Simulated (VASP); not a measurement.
# Quasiparticle energies of LiH in VASP

Wanted: how far GW moves the Kohn-Sham levels of LiH. The cell is of the rock-salt type, one of the forms listed for this formula. The start is a cell from a database of measured crystal structures.

Method: PBE; plane waves and PAW (Li_GW, H_GW), in the first sound run; inputs show where later runs differ, in VASP 6.6.1.

The database entry behind the starting cell differs from later determinations by our own check (the deuteride, about 0.2 % short), so it need not match the best structure at ambient conditions.

### Step 1. The starting structure

The structure is cubic, space group Fm-3m (No. 225). Conventional cell: a = 4.074 Å, b = 4.074 Å, c = 4.074 Å, α = 90.00°, β = 90.00°, γ = 90.00°. Li has 6 H at 2.04 Å nearest. H has 6 Li at 2.04 Å nearest. Farther neighbours are not listed.

As a file:

```cif
data_structure
_symmetry_space_group_name_H-M 'P 1'
_symmetry_Int_Tables_number 1
_cell_length_a 2.8804
_cell_length_b 2.8804
_cell_length_c 2.8804
_cell_angle_alpha 60.000
_cell_angle_beta 60.000
_cell_angle_gamma 60.000
_cell_volume 16.90
loop_
_atom_site_label
_atom_site_type_symbol
_atom_site_fract_x
_atom_site_fract_y
_atom_site_fract_z
_atom_site_occupancy
Li1 Li 0.00000 0.00000 0.00000 1
H2 H 0.50000 0.50000 0.50000 1
```

### Step 2. Ground state

The orbitals come from a self-consistent PBE run with a tight EDIFF and a narrow smearing. KPOINTS_OPT adds the bands along a path, which shows whether the mesh holds the band edges.

Contents of INCAR:

```
SYSTEM = LiH
PREC = Accurate
ENCUT = 320
EDIFF = 1E-08
NELM = 100
ISMEAR = 0
SIGMA = 0.01
LREAL = .FALSE.
ALGO = Normal
GGA = PE
NBANDS = 7
LORBIT = 11
LWAVE = .TRUE.
LCHARG = .FALSE.
KPAR = 8
```

Contents of POSCAR:

```
LiH
1.0
    0.0000000000      2.0367500000      2.0367500000
    2.0367500000      0.0000000000      2.0367500000
    2.0367500000      2.0367500000      0.0000000000
Li H
1 1
Direct
    0.0000000000      0.0000000000      0.0000000000
    0.5000000000      0.5000000000      0.5000000000
```

Contents of KPOINTS:

```
Automatic mesh
0
Gamma
4 4 4
0 0 0
```

Contents of KPOINTS_OPT:

```
Line mode
12
Line-mode
Reciprocal
  0.00000000   0.00000000   0.00000000 GAMMA
  0.50000000   0.00000000   0.50000000 X

  0.50000000   0.00000000   0.50000000 X
  0.50000000   0.25000000   0.75000000 W

  0.50000000   0.25000000   0.75000000 W
  0.37500000   0.37500000   0.75000000 K

  0.37500000   0.37500000   0.75000000 K
  0.00000000   0.00000000   0.00000000 GAMMA

  0.00000000   0.00000000   0.00000000 GAMMA
  0.50000000   0.50000000   0.50000000 L

  0.50000000   0.50000000   0.50000000 L
  0.62500000   0.25000000   0.62500000 U

  0.62500000   0.25000000   0.62500000 U
  0.50000000   0.25000000   0.75000000 W

  0.50000000   0.25000000   0.75000000 W
  0.50000000   0.50000000   0.50000000 L

  0.50000000   0.50000000   0.50000000 L
  0.37500000   0.37500000   0.75000000 K

  0.62500000   0.25000000   0.62500000 U
  0.50000000   0.00000000   0.50000000 X
```

Potentials, in the order of the species: Li_GW and H_GW (PBE family, release 64).

The run is started by

```sh
mpirun -np 8 vasp_std
```

The program printed:

```text
[banner, memory and clock lines left out]
running    8 mpi-ranks, on    1 nodes
 distrk:  each k-point on    1 cores,    8 groups
 distr:  one band on    1 cores,    1 groups

 POSCAR found type information on POSCAR LiH
 POSCAR found :  2 types and       2 ions
|                                                                             |
|           W    W    AA    RRRRR   N    N  II  N    N   GGGG   !!!           |
|           W    W   A  A   R    R  NN   N  II  NN   N  G    G  !!!           |
|           W    W  A    A  R    R  N N  N  II  N N  N  G       !!!           |
|           W WW W  AAAAAA  RRRRR   N  N N  II  N  N N  G  GGG   !            |
|           WW  WW  A    A  R   R   N   NN  II  N   NN  G    G                |
|           W    W  A    A  R    R  N    N  II  N    N   GGGG   !!!           |
|                                                                             |
|     For optimal performance we recommend to set                             |
|       NCORE = 2 up to number-of-cores-per-socket                            |
|     NCORE specifies how many cores store one orbital (NPAR=cpu/NCORE).      |
|     This setting can greatly improve the performance of VASP for DFT.       |
|     The default, NCORE=1 might be grossly inefficient on modern             |
|     multi-core architectures or massively parallel machines. Do your        |
|     Unfortunately you need to use the default for GW and RPA                |
|     calculations (for HF NCORE is supported but not extensively tested      |
|     yet).                                                                   |
|                                                                             |

 LDA part: xc-table for (Slater+PW92), standard interpolation
 POSCAR, INCAR and KPOINTS ok, starting setup
 FFT: planning ... GRIDC
 FFT: planning ... GRID_SOFT
 FFT: planning ... GRID
 WAVECAR not read
 entering main loop
       N       E                     dE             d eps       ncg     rms          rms(c)
DAV:   1    -0.563205772117E+01   -0.56321E+01   -0.93740E+02   112   0.160E+02
DAV:   2    -0.628483139351E+01   -0.65277E+00   -0.65277E+00   168   0.134E+01
DAV:   3    -0.628701747810E+01   -0.21861E-02   -0.21861E-02   154   0.910E-01
DAV:   4    -0.628701830331E+01   -0.82521E-06   -0.82521E-06   133   0.111E-02
DAV:   5    -0.628701830770E+01   -0.43935E-08   -0.43935E-08   147   0.437E-04    0.277E+00
DAV:   6    -0.613264533027E+01    0.15437E+00   -0.12862E-01   112   0.114E+00    0.145E+00
DAV:   7    -0.607999796381E+01    0.52647E-01   -0.17201E-01   112   0.149E+00    0.248E-01
DAV:   8    -0.608154065668E+01   -0.15427E-02   -0.28577E-03   112   0.273E-01    0.388E-02
DAV:   9    -0.608150014790E+01    0.40509E-04   -0.96141E-05   119   0.342E-02    0.449E-03
DAV:  10    -0.608149638158E+01    0.37663E-05   -0.57720E-06   126   0.141E-02    0.341E-03
DAV:  11    -0.608149607510E+01    0.30649E-06   -0.51855E-07   147   0.216E-03    0.512E-04
DAV:  12    -0.608149601950E+01    0.55595E-07   -0.80214E-09   119   0.494E-04    0.200E-04
DAV:  13    -0.608149605416E+01   -0.34657E-07   -0.80947E-10    56   0.106E-04    0.869E-06
DAV:  14    -0.608149605696E+01   -0.28068E-08   -0.63518E-11    56   0.429E-05
   1 F= -.60814961E+01 E0= -.60814961E+01  d E =-.674201E-40
 Start KPOINTS_OPT (optional k-point list driver)
k-point batch [1-8\120]
       N       E                     dE             ncg
DAV:   1    -0.111100385216E+03   -0.39308E+03      112
DAV:   2    -0.114055601640E+03   -0.29552E+01      168
DAV:   3    -0.114060862913E+03   -0.52613E-02      133
DAV:   4    -0.114060868921E+03   -0.60076E-05      196
DAV:   5    -0.114060868922E+03   -0.72885E-09      126
[...]
k-point batch [113-120\120]
       N       E                     dE             ncg
DAV:   1    -0.370265651947E+02   -0.64138E+03      119
DAV:   2    -0.440514585390E+02   -0.70249E+01      168
DAV:   3    -0.440952531828E+02   -0.43795E-01      161
DAV:   4    -0.440952592056E+02   -0.60228E-05      203
DAV:   5    -0.440952592057E+02   -0.12382E-09      147
 writing wavefunctions
```

Wall time 2.4 s (8 MPI ranks of AMD EPYC 7R43, shared host); peak memory 0.63 GiB; 13 s of CPU time.

Lines that name or quote the potential files are left out of all logs, and their timing lines are given in words.

From OUTCAR (step 2):

```text
ion  position               nearest neighbor table
   1  0.000  0.000  0.000-   2 2.04   2 2.04   2 2.04   2 2.04   2 2.04   2 2.04
   2  0.500  0.500  0.500-   1 2.04   1 2.04   1 2.04   1 2.04   1 2.04   1 2.04

  LATTYP: Found a face centered cubic cell.
 ALAT       =     4.0735000000

 Subroutine GETGRP returns: Found 48 space group operations
 (whereof 48 operations were pure point group operations)

The static configuration has the point symmetry O_h .

 Found      8 irreducible k-points:

   k-points           NKPTS =      8   k-points in BZ     NKDIM =      8   number of bands    NBANDS=      7

   dimension x,y,z NGX =    18 NGY =   18 NGZ =   18
   dimension x,y,z NGXF=    36 NGYF=   36 NGZF=   36

   ENCUT  =  320.0 eV  23.52 Ry    4.85 a.u.   4.20  4.20  4.20*2*pi/ulx,y,z

   NELECT =       2.0000    total number of electrons

 k-points in reciprocal lattice and weights: Automatic mesh
   0.00000000  0.00000000  0.00000000       0.016
   0.25000000  0.00000000  0.00000000       0.125
   0.50000000  0.00000000  0.00000000       0.062
   0.25000000  0.25000000  0.00000000       0.094
   0.50000000  0.25000000  0.00000000       0.375
  -0.25000000  0.25000000  0.00000000       0.188
   0.50000000  0.50000000  0.00000000       0.047
  -0.25000000  0.50000000  0.25000000       0.094

 average (electrostatic) potential at core
       1  -6.4691       2 -34.1902

 E-fermi :  -2.6181

 k-point     1 :       0.0000    0.0000    0.0000
  band No.  band energies     occupation
      1      -8.0085      2.00000
      2      12.8216      0.00000
      3      14.6605      0.00000
      4      14.6605      0.00000
      5      14.6605      0.00000
      6      19.3004      0.00000
    ...

 k-point     2 :       0.2500    0.0000    0.0000
  band No.  band energies     occupation
      1      -6.9446      2.00000
      2       6.7269      0.00000
      3      11.9357      0.00000
      4      13.4654      0.00000
      5      13.4654      0.00000
      6      18.8484      0.00000
    ...

 k-point     3 :       0.5000    0.0000    0.0000
  band No.  band energies     occupation
      1      -5.2128      2.00000
      2       2.0385      0.00000
      3      10.5909      0.00000
      4      13.3265      0.00000
      5      13.3265      0.00000
      6      15.8570      0.00000
    ...

  Total       -0.3204338     -0.3204338     -0.3204338     -0.0000000     -0.0000000      0.0000000
  in kB      -30.3812533    -30.3812533    -30.3812533     -0.0000000     -0.0000000      0.0000000
  external PRESSURE =     -30.3812533 kB  Pullay stress =       0.0000000 kB

  energy-cutoff  :      320.00
  volume of cell :       16.90
      direct lattice vectors                 reciprocal lattice vectors
     0.000000000  2.036750000  2.036750000    -0.245489137  0.245489137  0.245489137
     2.036750000  0.000000000  2.036750000     0.245489137 -0.245489137  0.245489137
     2.036750000  2.036750000  0.000000000     0.245489137  0.245489137 -0.245489137

 POSITION                                       TOTAL-FORCE (eV/Angst)
 -----------------------------------------------------------------------------------
      0.00000      0.00000      0.00000         0.000000      0.000000      0.000000
      2.03675      2.03675      2.03675        -0.000000     -0.000000     -0.000000
 -----------------------------------------------------------------------------------
    total drift:                               -0.000000     -0.000000     -0.000000

  FREE ENERGIE OF THE ION-ELECTRON SYSTEM (eV)
  ---------------------------------------------------
  free  energy   TOTEN  =        -6.0814960570 eV

  energy  without entropy=       -6.0814960570  energy(sigma->0) =       -6.08149606

 total charge
# of ion       s       p       d       tot
------------------------------------------
    1        0.118   0.218   0.034   0.370
    2        0.559   0.002   0.000   0.561
--------------------------------------------------
tot          0.677   0.219   0.034   0.931

[... 3 further parts left out ...]
```

This step gave:

* free energy (TOTEN): -6.081 eV
* Fermi energy: -2.618 eV
* pressure: -3.038 GPa
* least gap on mesh and path: 2.978 eV
* least direct gap on mesh and path: 2.978 eV

The highest empty bands on the path are converged less tightly, to about 0.1 eV. The electronic bands at the labelled points (eV, zero at the valence-band top; v1 is the highest filled band, c1 the lowest empty one):

| point | v1 | c1 | c2 |
| --- | --- | --- | --- |
| Γ | -5.30 | 15.53 | 17.37 |
| 0.45 of the way | -4.05 | 10.92 | 13.09 |
| X | 0.00 | 2.98 | 10.55 |
| 0.55 of the way | -0.11 | 3.64 | 7.61 |
| W | -0.20 | 5.19 | 5.19 |
| 0.55 of the way | -0.38 | 4.32 | 6.69 |
| K | -0.48 | 4.09 | 7.37 |
| 0.55 of the way | -3.96 | 10.31 | 10.59 |
| Γ | -5.30 | 15.53 | 17.37 |
| 0.55 of the way | -4.05 | 8.75 | 14.43 |
| L | -2.50 | 4.75 | 13.30 |
| 0.45 of the way | -1.94 | 4.88 | 9.91 |
| U | -0.48 | 4.09 | 7.37 |
| 0.45 of the way | -0.38 | 4.32 | 6.69 |
| W | -0.20 | 5.19 | 5.19 |
| 0.55 of the way | -1.77 | 4.93 | 9.16 |
| L | -2.50 | 4.75 | 13.30 |
| 0.55 of the way | -1.71 | 4.90 | 9.04 |
| K | -0.48 | 4.09 | 7.37 |
| jump to U | -0.48 | 4.09 | 7.37 |
| 0.55 of the way | -0.06 | 3.21 | 9.11 |
| X | 0.00 | 2.98 | 10.55 |

Of the projections kept (Li, H), the largest for each band there; the rest of the weight can lie on other orbitals:

| point | v1 | c1 | c2 |
| --- | --- | --- | --- |
| Γ | Li 0.52 | H 0.69 | Li 0.96 |
| X | H 0.78 | Li 0.95 | Li 0.95 |
| W | H 0.76 | Li 0.96 | Li 0.96 |
| K | H 0.72 | Li 0.96 | Li 0.89 |
| Γ | Li 0.52 | H 0.69 | Li 0.96 |
| L | H 0.58 | Li 0.94 | H 0.54 |

The electronic bands as a text plot (rows in eV, shown from -5.3 to 5.2 only):

```
    5.0 |            ++                  + +++    ++++++ ++++
    4.5 |       +      +                  +   +  +      +    +
    4.1 |               ++                     ++
    3.7 |           +                                         +
    3.2 |         ++                                           ++
    2.8 |        +
    2.3 |
    1.9 |
    1.5 |
    1.0 |
    0.6 |
    0.2 |        **                                             *
   -0.3 |          *******                     ****           **
   -0.7 |                                     *    *         *
   -1.1 |       *                                   *       *
   -1.6 |                 *                  *       *     *
   -2.0 |      *           *                *         *   *
   -2.5 |                                ***           ***
   -2.9 |     *             *           *
   -3.3 |    *               *
   -3.8 |                     *        *
   -4.2 |                             *
   -4.6 |  **                  *     *
   -5.1 |**                     *****
         Γ       X    W  K        Γ      L     U  W     L   K|U X
```

The cell has a gap of 2.98 eV on mesh and path and a pressure of -3.0 GPa, which holds the misfit of the given cell and coordinates with this functional, and any error of cutoff, mesh and data sets.

### Step 3. Empty bands, functional PBE

ALGO = Exact makes the empty bands from the converged ground state in one step. LOPTICS writes the k-derivatives of the orbitals (WAVEDER), which give the long-wavelength limit of the screening.

Contents of INCAR:

```
SYSTEM = LiH
PREC = Accurate
ENCUT = 320
ISMEAR = 0
SIGMA = 0.01
LREAL = .FALSE.
GGA = PE
NBANDS = 112
ALGO = Exact
NELM = 1
LWAVE = .TRUE.
LCHARG = .FALSE.
LOPTICS = .TRUE.
NEDOS = 1000
CSHIFT = 0.1
```

POSCAR is that of step 2.

KPOINTS is that of step 2.

The run is started by

```sh
mpirun -np 8 vasp_std
```

The program printed:

```text
[banner, memory and clock lines left out]
running    8 mpi-ranks, on    1 nodes
 distrk:  each k-point on    8 cores,    1 groups
 distr:  one band on    1 cores,    8 groups

 POSCAR found type information on POSCAR LiH
 POSCAR found :  2 types and       2 ions
 [... a notice as in an earlier step ...]

 LDA part: xc-table for (Slater+PW92), standard interpolation
 found WAVECAR, reading the header
  number of bands has changed, file:     7 present:   112
  trying to continue reading WAVECAR, but it might fail
 POSCAR, INCAR and KPOINTS ok, starting setup
 FFT: planning ... GRIDC
 FFT: planning ... GRID_SOFT
 FFT: planning ... GRID
 reading WAVECAR
 random initialization beyond band            7
 the WAVECAR file was read successfully
 initial charge from wavefunction
 entering main loop
       N       E                     dE             d eps       ncg     rms          rms(c)
DIA:   1    -0.608149605594E+01   -0.60815E+01    0.00000E+00     0   0.000E+00
   1 F= -.60814961E+01 E0= -.60814961E+01  d E =-.530441-171
 writing wavefunctions
 optical routines
 imaginary and real dielectric function
 recalculating local potential from charge density
 direction            1
 direction            2
 direction            3
```

The job ended after 1.6 s (8 MPI ranks; peak memory 0.6 GiB).

Parts of OUTCAR (step 3):

```text
The static configuration has the point symmetry O_h .

 Found      8 irreducible k-points:

   k-points           NKPTS =      8   k-points in BZ     NKDIM =      8   number of bands    NBANDS=    112

   NELECT =       2.0000    total number of electrons

 E-fermi :  -2.5134

  Total       -0.3204359     -0.3204359     -0.3204359      0.0000000      0.0000000      0.0000000
  in kB      -30.3814571    -30.3814571    -30.3814571      0.0000000      0.0000000      0.0000000
  external PRESSURE =     -30.3814571 kB  Pullay stress =       0.0000000 kB

 POSITION                                       TOTAL-FORCE (eV/Angst)
 -----------------------------------------------------------------------------------
      0.00000      0.00000      0.00000        -0.000000      0.000000     -0.000000
      2.03675      2.03675      2.03675         0.000000     -0.000000      0.000000
 -----------------------------------------------------------------------------------
    total drift:                               -0.000000     -0.000000     -0.000000

  FREE ENERGIE OF THE ION-ELECTRON SYSTEM (eV)
  ---------------------------------------------------
  free  energy   TOTEN  =        -6.0814960559 eV

  energy  without entropy=       -6.0814960559  energy(sigma->0) =       -6.08149606

 plasma frequency squared (from intraband transitions) (eV^2)
  --------------------------------------------------------------------------------------
       0.000       0.000       0.000
       0.000       0.000       0.000
       0.000       0.000       0.000

[... 14 parts as in an earlier step ...]
```

The gap is read on the k-mesh alone, so it is an upper bound where the band edges lie off the mesh.

A gap read on the k-mesh alone can miss the band edges.

Numbers from this step:

```yaml
gap_on_the_k_mesh: 2.978 eV
least_direct_gap_on_the_k_mesh: 2.978 eV
```

WAVECAR now holds 112 bands for 2 electrons. Its independent-particle dielectric tensor has xx, yy, zz = 5.7, 5.7, 5.7 on this mesh, which isn't tested for convergence in mesh or bands and lacks local fields.

(Continued in part 2 of 5.)

[Lines on the potential files, build, host, timing and source positions are cut from VASP's logs without a mark.]

[Logs are printed without paths, hosts, clocks, repeated set-up lines and the standing remarks that a program may print on its own settings, such as how far it seeks lower states.]

[Hosts, paths, dates, database ids (printed as entryN), source tags and the programs' standing remarks are cut or masked in the printed files.]

[Pressures printed for these runs are not shown converged in the cutoff: they can be off by several GPa and have the wrong sign.]

[In band tables of VASP the shares of atoms and orbitals are scaled to a sum of 1 inside the atoms' spheres.]
